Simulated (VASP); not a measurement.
# CoB2W2 (Immm) in VASP: single point with r2SCAN

Aim: the single point of CoB2W2 with r2SCAN.

Everything below comes from runs of VASP 6.6.1. Logs are shortened: lines on timing, memory, paths and dates and some standing lists are left out, and cuts for length are marked.

**1. The cell of the first run**

It takes space group Immm (No. 71, orthorhombic). Conventional cell: a = 3.168 Å, b = 4.540 Å, c = 7.171 Å, α = 90.00°, β = 90.00°, γ = 90.00°. Co (site symmetry mmm) has 4 B at 2.07 Å and 8 W at 2.67 to 2.69 Å within 2.7 Å. Within 2.7 Å of B (site symmetry m2m) lie 2 B at 1.88 to 2.66 Å and 2 Co at 2.07 Å and 6 W at 2.34 to 2.53 Å. W (site symmetry mm2) has 6 B at 2.34 to 2.53 Å and 4 Co at 2.67 to 2.69 Å and 7 W at 2.86 to 3.17 Å within 3.2 Å.

**2. Single point, r2SCAN (strain along c alone, the other axes held: +1.5 %, then relaxed in part)**

Contents of POSCAR:

```
CoB2W2
1.0
    3.1677022030      0.0000000000      0.0000000000
    0.0000000000      4.5396415632      0.0000000000
    0.0000000000      0.0000000000      7.1706358150
Co B W
2 4 4
Direct
    0.0000000000      0.0000000000      0.0000000000
    0.5000000000      0.5000000000      0.5000000000
    0.5000000000      0.7066680461      0.0000000000
    0.5000000000      0.2933319539      0.0000000000
    0.0000000000      0.2066680461      0.5000000000
    0.0000000000      0.7933319539      0.5000000000
    0.0000000000      0.5000000000      0.7993407220
    0.0000000000      0.5000000000      0.2006592780
    0.5000000000      0.0000000000      0.2993407220
    0.5000000000      0.0000000000      0.7006592780
```

Contents of INCAR.step1:

```
PREC = Accurate
ENCUT = 520
ISMEAR = 0
SIGMA = 0.1
LREAL = F
LASPH = T
NELM = 60
NBANDS = 54
GGA = PE
ALGO = Normal
EDIFF = 1E-4
LWAVE = T
LCHARG = F
KPAR = 4
```

Contents of INCAR.step2:

```
PREC = Accurate
ENCUT = 520
EDIFF = 1E-6
ISMEAR = 0
SIGMA = 0.1
LREAL = F
LASPH = T
NELM = 60
ALGO = Normal
ISIF = 2
LWAVE = F
LCHARG = F
METAGGA = R2SCAN
LMIXTAU = T
NBANDS = 54
ISTART = 1
KPAR = 4
```

Contents of KPOINTS:

```
Automatic mesh
0
Gamma
  12 8 6
```

Potentials or basis: VASP PAW PBE potentials, release 64 (Co, B, W_sv).

Launch:

```console
$ cat potpaw_PBE.64/Co/POTCAR potpaw_PBE.64/B/POTCAR potpaw_PBE.64/W_sv/POTCAR > POTCAR
$ cp INCAR.step1 INCAR
$ mpirun -np 4 vasp_std > vasp.out
$ cp INCAR.step2 INCAR
$ mpirun -np 4 vasp_std > vasp.out
```

OUTCAR:

```text
PREC = Accurate
   ENCUT = 520
   EDIFF = 1E-6
   ISMEAR = 0
   LREAL = F
   LASPH = T
   NELM = 60
   ISIF = 2
   METAGGA = R2SCAN
   ISTART = 1

 ion  position               nearest neighbor table
   1  0.000  0.000  0.000-   3 2.07   4 2.07   3 2.07   4 2.07   9 2.67  10 2.67   9 2.67  10 2.67
                             7 2.69   8 2.69   7 2.69   8 2.69
   2  0.500  0.500  0.500-   5 2.07   6 2.07   5 2.07   6 2.07   7 2.67   8 2.67   7 2.67   8 2.67
                             9 2.69  10 2.69   9 2.69  10 2.69
   3  0.500  0.707  0.000-   4 1.88   1 2.07   1 2.07   8 2.34   7 2.34   7 2.34   8 2.34  10 2.53
                             9 2.53
   4  0.500  0.293  0.000-   3 1.88   1 2.07   1 2.07   8 2.34   7 2.34   7 2.34   8 2.34  10 2.53
                             9 2.53
   5  0.000  0.207  0.500-   6 1.88   2 2.07   2 2.07  10 2.34   9 2.34   9 2.34  10 2.34   8 2.53
                             7 2.53
   6  0.000  0.793  0.500-   5 1.88   2 2.07   2 2.07  10 2.34   9 2.34   9 2.34  10 2.34   8 2.53
                             7 2.53
   7  0.000  0.500  0.799-   3 2.34   4 2.34   3 2.34   4 2.34   5 2.53   6 2.53   2 2.67   2 2.67
                             1 2.69   1 2.69  10 2.86  10 2.86  10 2.86  10 2.86   8 2.88
   8  0.000  0.500  0.201-   3 2.34   4 2.34   3 2.34   4 2.34   5 2.53   6 2.53   2 2.67   2 2.67
                             1 2.69   1 2.69   9 2.86   9 2.86   9 2.86   9 2.86   7 2.88
   9  0.500  0.000  0.299-   5 2.34   6 2.34   5 2.34   6 2.34   3 2.53   4 2.53   1 2.67   1 2.67
                             2 2.69   2 2.69   8 2.86   8 2.86   8 2.86   8 2.86  10 2.88
  10  0.500  0.000  0.701-   5 2.34   6 2.34   5 2.34   6 2.34   3 2.53   4 2.53   1 2.67   1 2.67
                             2 2.69   2 2.69   7 2.86   7 2.86   7 2.86   7 2.86   9 2.88

  LATTYP: Found a simple orthorhombic cell.
 ALAT       =     3.1677022030
 B/A-ratio  =     1.4331023790
 C/A-ratio  =     2.2636710636

  Lattice vectors:

 A1 = (   3.1677022030,   0.0000000000,   0.0000000000)
 A2 = (   0.0000000000,   4.5396415632,   0.0000000000)
 A3 = (   0.0000000000,   0.0000000000,   7.1706358150)

Analysis of symmetry for initial positions (statically):
=====================================================================
 Subroutine PRICEL returns following result:

  LATTYP: Found a body centered orthorhombic cell.
 ALAT       =     3.1677022030
 B/A-ratio  =     1.4331023790
 C/A-ratio  =     2.2636710636

  Lattice vectors:

 A1 = (  -1.5838511015,  -2.2698207816,  -3.5853179075)
 A2 = (   1.5838511015,   2.2698207816,  -3.5853179075)
 A3 = (   1.5838511015,  -2.2698207816,   3.5853179075)

   2 primitive cells build up your supercell.

 Routine SETGRP: Setting up the symmetry group for a
 simple orthorhombic supercell.

 Subroutine GETGRP returns: Found  8 space group operations
 (whereof  8 operations were pure point group operations)
 out of a pool of  8 trial point group operations.

The static configuration has the point symmetry D_2h.

Analysis of symmetry for dynamics (positions and initial velocities):
=====================================================================
 Subroutine PRICEL returns following result:

  LATTYP: Found a body centered orthorhombic cell.
 ALAT       =     3.1677022030
 B/A-ratio  =     1.4331023790
 C/A-ratio  =     2.2636710636

  Lattice vectors:

 A1 = (  -1.5838511015,  -2.2698207816,  -3.5853179075)
 A2 = (   1.5838511015,   2.2698207816,  -3.5853179075)
 A3 = (   1.5838511015,  -2.2698207816,   3.5853179075)

   2 primitive cells build up your supercell.

 Routine SETGRP: Setting up the symmetry group for a
 simple orthorhombic supercell.

 Subroutine GETGRP returns: Found  8 space group operations
 (whereof  8 operations were pure point group operations)
 out of a pool of  8 trial point group operations.

The dynamic configuration has the point symmetry D_2h.

 Subroutine INISYM returns: Found  8 space group operations
 (whereof  8 operations are pure point group operations),
 and found     2 'primitive' translations

----------------------------------------------------------------------------------------

                                     Primitive cell

  volume of cell :      51.5577

  direct lattice vectors                    reciprocal lattice vectors
[... 26 lines left out ...]
Automatic generation of k-mesh.
 Grid dimensions read from file:
 generate k-points for:   12    8    6

 Generating k-lattice:

  Cartesian coordinates                     Fractional coordinates (reciprocal lattice)
     0.026307187  0.000000000  0.000000000     0.083333333  0.000000000  0.000000000
     0.000000000  0.027535214  0.000000000     0.000000000  0.125000000  0.000000000
     0.000000000  0.000000000  0.023242941     0.000000000  0.000000000  0.166666667

  Length of vectors
     0.026307187  0.027535214  0.023242941

  Shift w.r.t. Gamma in fractional coordinates (k-lattice)
     0.000000000  0.000000000  0.000000000

 Subroutine IBZKPT returns following result:
 ===========================================

 Found    140 irreducible k-points:

 Following reciprocal coordinates:
            Coordinates               Weight
  0.000000  0.000000  0.000000      1.000000
  0.083333  0.000000  0.000000      2.000000
  0.166667  0.000000  0.000000      2.000000
  0.250000  0.000000  0.000000      2.000000
  0.333333  0.000000  0.000000      2.000000
  0.416667  0.000000  0.000000      2.000000
[... 16 lines left out ...]
  0.083333  0.375000  0.000000      4.000000
  0.166667  0.375000  0.000000      4.000000
 [... further k-points ...]
   k-points           NKPTS =    140   k-points in BZ     NKDIM =    140   number of bands    NBANDS=     54
   number of dos      NEDOS =    301   number of ions     NIONS =     10
   total plane-waves  NPLWV =  46656
   dimension x,y,z NGX =    24 NGY =   36 NGZ =   54
   dimension x,y,z NGXF=    48 NGYF=   72 NGZF=  108
   ions per type =               2   4   4
   NGX,Y,Z   is equivalent  to a cutoff of  12.60, 13.18, 12.52 a.u.
   NGXF,Y,Z  is equivalent  to a cutoff of  25.19, 26.37, 25.04 a.u.
 SYSTEM =  unknown system
   PREC   = accura    normal or accurate (medium, high low for compatibility)
   ISTART =      1    job   : 0-new  1-cont  2-samecut
   ICHARG =      0    charge: 1-file 2-atom 10-const
   ISPIN  =      1    spin polarized calculation?
   LNONCOLLINEAR =      F non collinear calculations
   LSORBIT =      F    spin-orbit coupling
   LASPH  =      T    aspherical Exc in radial PAW
   ENCUT  =  520.0 eV  38.22 Ry    6.18 a.u.   5.89  8.44 13.33*2*pi/ulx,y,z
   NELM   =     60;   NELMIN=  2; NELMDL=  0     # of ELM steps
   EDIFF  = 0.1E-05   stopping-criterion for ELM
   LREAL  =      F    real-space projection
   EDIFFG = 0.1E-04   stopping-criterion for IOM
   NSW    =      0    number of steps for IOM
   IBRION =     -1    ionic relax: 0-MD 1-quasi-New 2-CG
   NFREE  =      0    steps in history (QN), initial steepest desc. (CG)
   ISIF   =      2    stress and relaxation
   ISYM   =      2    0-nonsym 1-usesym 2-fastsym
   POTIM  = 0.5000    time-step for ionic-motion
   TEBEG  =    0.0;   TEEND  =   0.0 temperature during run
   PSTRESS=    0.0 pullay stress
   NELECT =      86.0000    total number of electrons
   NUPDOWN=      -1.0000    fix difference up-down
   EMIN   =  10.00;   EMAX   =-10.00  energy-range for DOS
   EFERMI =   0.00;   METHOD = LEGACY
   ISMEAR =     0;   SIGMA  =   0.10  broadening in eV -4-tet -1-fermi 0-gaus
   EFERMI_NEDOS =   21; number of points for ismear=-14 and -15
   IALGO  =     38    algorithm
   IMIX   =      4    mixing-type and parameters
     AMIX     =   0.40;   BMIX     =  1.00
     AMIX_MAG =   1.60;   BMIX_MAG =  1.00
  volume/ion in A,a.u.               =      10.31        69.59
  Fermi-wavevector in a.u.,A,eV,Ry     =   1.540990  2.912049 32.309073  2.374650
  Thomas-Fermi vector in A             =   2.646999
   LORBIT       =      0    0 simple, 1 ext, 2 COOP (PROOUT), +10 PAW based schemes
   METAGGA = R2SCAN    functional components
   LHFCALC =     F    Hartree Fock is set to
   AEXX    =    0.0000 exact exchange contribution
   IVDW    =     0    specifies the selected vdW correction
   LEPSILON=     F    determine dielectric tensor
   LRPA    =     F    only Hartree local field effects (RPA)
 non-spin polarized calculation
 Gauss-broadening in eV      SIGMA  =   0.10
  energy-cutoff  :      520.00
  volume of cell :      103.12
 maximum number of plane-waves:      2804
 NGX is ok and might be reduce to    24
   NGX = 11   NGY = 17   NGZ = 27

 number of electron      85.9999971 magnetization

 Free energy of the ion-electron system (eV)
  ---------------------------------------------------
  ext. energy  EPLUGINS =         0.00000000
  ---------------------------------------------------
  free energy    TOTEN  =      -265.42957170 eV

  energy without entropy =     -265.40520264  energy(sigma->0) =     -265.41738717

 E-fermi :  11.4594     XC(G=0): -15.0524

 val. band max:       11.4588724168   @ k =   0.1667   0.0000   0.0000
 cond. band min:      11.4620239572   @ k =   0.0000   0.1250   0.0000
 fundamental gap:      0.0031515404
 Fermi energy:        11.4594382240

 k-point     1 :       0.0000    0.0000    0.0000
  band No.  band energies     occupation
      1     -64.8698      2.00000
      2     -64.8506      2.00000
      3     -64.7909      2.00000
      4     -64.7720      2.00000
      5     -28.7808      2.00000
      6     -28.7450      2.00000
[... 1357 lines left out ...]
     53      14.9767      0.00000
     54      15.7120      0.00000

 [... further k-points ...]

------------------------ aborting loop because EDIFF is reached ----------------------------------------

  FORCE on cell =-STRESS in cart. coord.  units (eV):
  Direction    XX          YY          ZZ          XY          YZ          ZX
  --------------------------------------------------------------------------------------
  -------------------------------------------------------------------------------------
  Total       -1.6155591     -1.0822275     -5.4059236      0.0000000      0.0000000      0.0000000
  in kB      -25.1020884    -16.8153375    -83.9956717      0.0000000      0.0000000      0.0000000
  external PRESSURE =     -41.9710325 kB  Pullay stress =       0.0000000 kB

 VOLUME and BASIS-vectors are now :
 -----------------------------------------------------------------------------
  energy-cutoff  :      520.00
  volume of cell :      103.12
      direct lattice vectors                 reciprocal lattice vectors
     3.167702203  0.000000000  0.000000000     0.315686241  0.000000000  0.000000000
     0.000000000  4.539641563  0.000000000     0.000000000  0.220281709  0.000000000
     0.000000000  0.000000000  7.170635815     0.000000000  0.000000000  0.139457647

 POSITION                                       TOTAL-FORCE (eV/Angst)
 -----------------------------------------------------------------------------------
      0.00000      0.00000      0.00000        -0.000000     -0.000000     -0.000000
      1.58385      2.26982      3.58532         0.000000     -0.000000     -0.000000
      1.58385      3.20802      0.00000         0.000000     -0.011516     -0.000000
      1.58385      1.33162      0.00000        -0.000000      0.011516     -0.000000
      0.00000      0.93820      3.58532        -0.000000     -0.011516     -0.000000
      0.00000      3.60144      3.58532         0.000000      0.011516     -0.000000
      0.00000      2.26982      5.73178        -0.000000     -0.000000      0.009119
      0.00000      2.26982      1.43885        -0.000000     -0.000000     -0.009119
      1.58385      0.00000      2.14646         0.000000     -0.000000      0.009119
      1.58385      0.00000      5.02417        -0.000000     -0.000000     -0.009119
 -----------------------------------------------------------------------------------
    total drift:                                0.000000      0.000000      0.000000

  FREE ENERGIE OF THE ION-ELECTRON SYSTEM (eV)
  ---------------------------------------------------
  free  energy   TOTEN  =      -265.4295717035 eV

  energy  without entropy=     -265.4052026446  energy(sigma->0) =     -265.41738717
```

Run time: 17 min. Hardware: 4 MPI ranks of AMD EPYC 9755, shared host; peak memory 0.64 GiB.

Results:

* Free energy: -265.4296 eV
* Pressure: -4.2 GPa
* Largest force: 0.012 eV/Å
* Band gap on the k mesh: zero (bands 43 and 44 overlap by 1.14 eV)

Forces in eV/Å, atoms in the order of the input:
```
Co   0.000  0.000  0.000
Co   0.000  0.000  0.000
B    0.000 -0.012  0.000
B    0.000  0.012  0.000
B    0.000 -0.012  0.000
B    0.000  0.012  0.000
W    0.000  0.000  0.009
W    0.000  0.000 -0.009
W    0.000  0.000  0.009
W    0.000  0.000 -0.009
```

Caveat: the cell differs from its parent crystal (strain along c alone, the other axes held: +1.5 %, then relaxed in part); the stress differs along the axes, from -8 to -2 GPa; the PAW data sets were made with another functional, which shifts forces and pressure a little; spin-orbit coupling is left out, which moves the levels of the heavy elements; the run has no spin polarisation.
